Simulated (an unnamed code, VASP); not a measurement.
**Ti3Fe in VASP and in the unnamed code**

```
Fe Ti
1.0
     2.99857    0.00000    0.00000
    -1.49928    2.59683    0.00000
     0.00000    0.00000    8.04156
Fe Ti
1 3
Direct
  0.66831 0.32368 0.99465
  0.33328 0.67051 0.78121
  0.32863 0.66004 0.21438
  0.67613 0.33406 0.50023
```

Change from the starting cell: atoms moved at random, drawn with an rms of 0.05 Å.

Alike in both runs: task single point; functional PBE; k mesh 10 × 10 × 4; occupations fermi-dirac, width 0.05 eV; collinear spin, ferromagnetic start.

|  | VASP | unnamed code |
| --- | --- | --- |
| version | VASP 6.6.1 | unnamed code |
| potentials or method | VASP PAW PBE potentials, release 64 (Fe, Ti_sv) | unnamed-code PAW |
| plane-wave cutoff (eV) | 520 | 420 |
| valence electrons in the cell | 44 | 52 |

|  | VASP | unnamed code | unnamed code less VASP |
| --- | --- | --- | --- |
| gap on the k mesh at the Fermi level (eV) | none | none | - |
| pressure (GPa) | 0.1 | 0.5 | +0.33 |
| largest component of the traceless stress (GPa) | 1.47 | 1.55 | +0.084 |
| rms of the force components (eV/Å) | 0.094 | 0.092 | -0.0013 |
| net moment per atom (μB) | 0.09 | 0.09 | -0.001 |
| size of the moment on the site where the two differ most (μB) | 0.14 | 0.12 | -0.019 |

Site moments also hang on the region over which each program counts them. Atom by atom the forces differ by 0.002 eV/Å (rms over components). A gap of «none» marks a metal or a gap that the smearing closes. With one functional, cell and mesh, what is left measures potentials, basis and numerics. The two sets of potentials don't hold the same shells in valence.

Caveats: the starting moments weren't kept (unnamed code).

Cost of the runs:

- unnamed code: 146 s of wall time on 2 threads of an Intel Xeon at 2.5 GHz (Skylake/Cascade Lake), started by `dft run input.yaml --threads 2 --pin off --max-ram 5120MiB --backend cpu --events-out ev --progress --plain --runs-dir out`.

Each run was timed once on a host shared with other jobs, which can slow it. A run may also have computed things that aren't shown. The unnamed code was a development build.
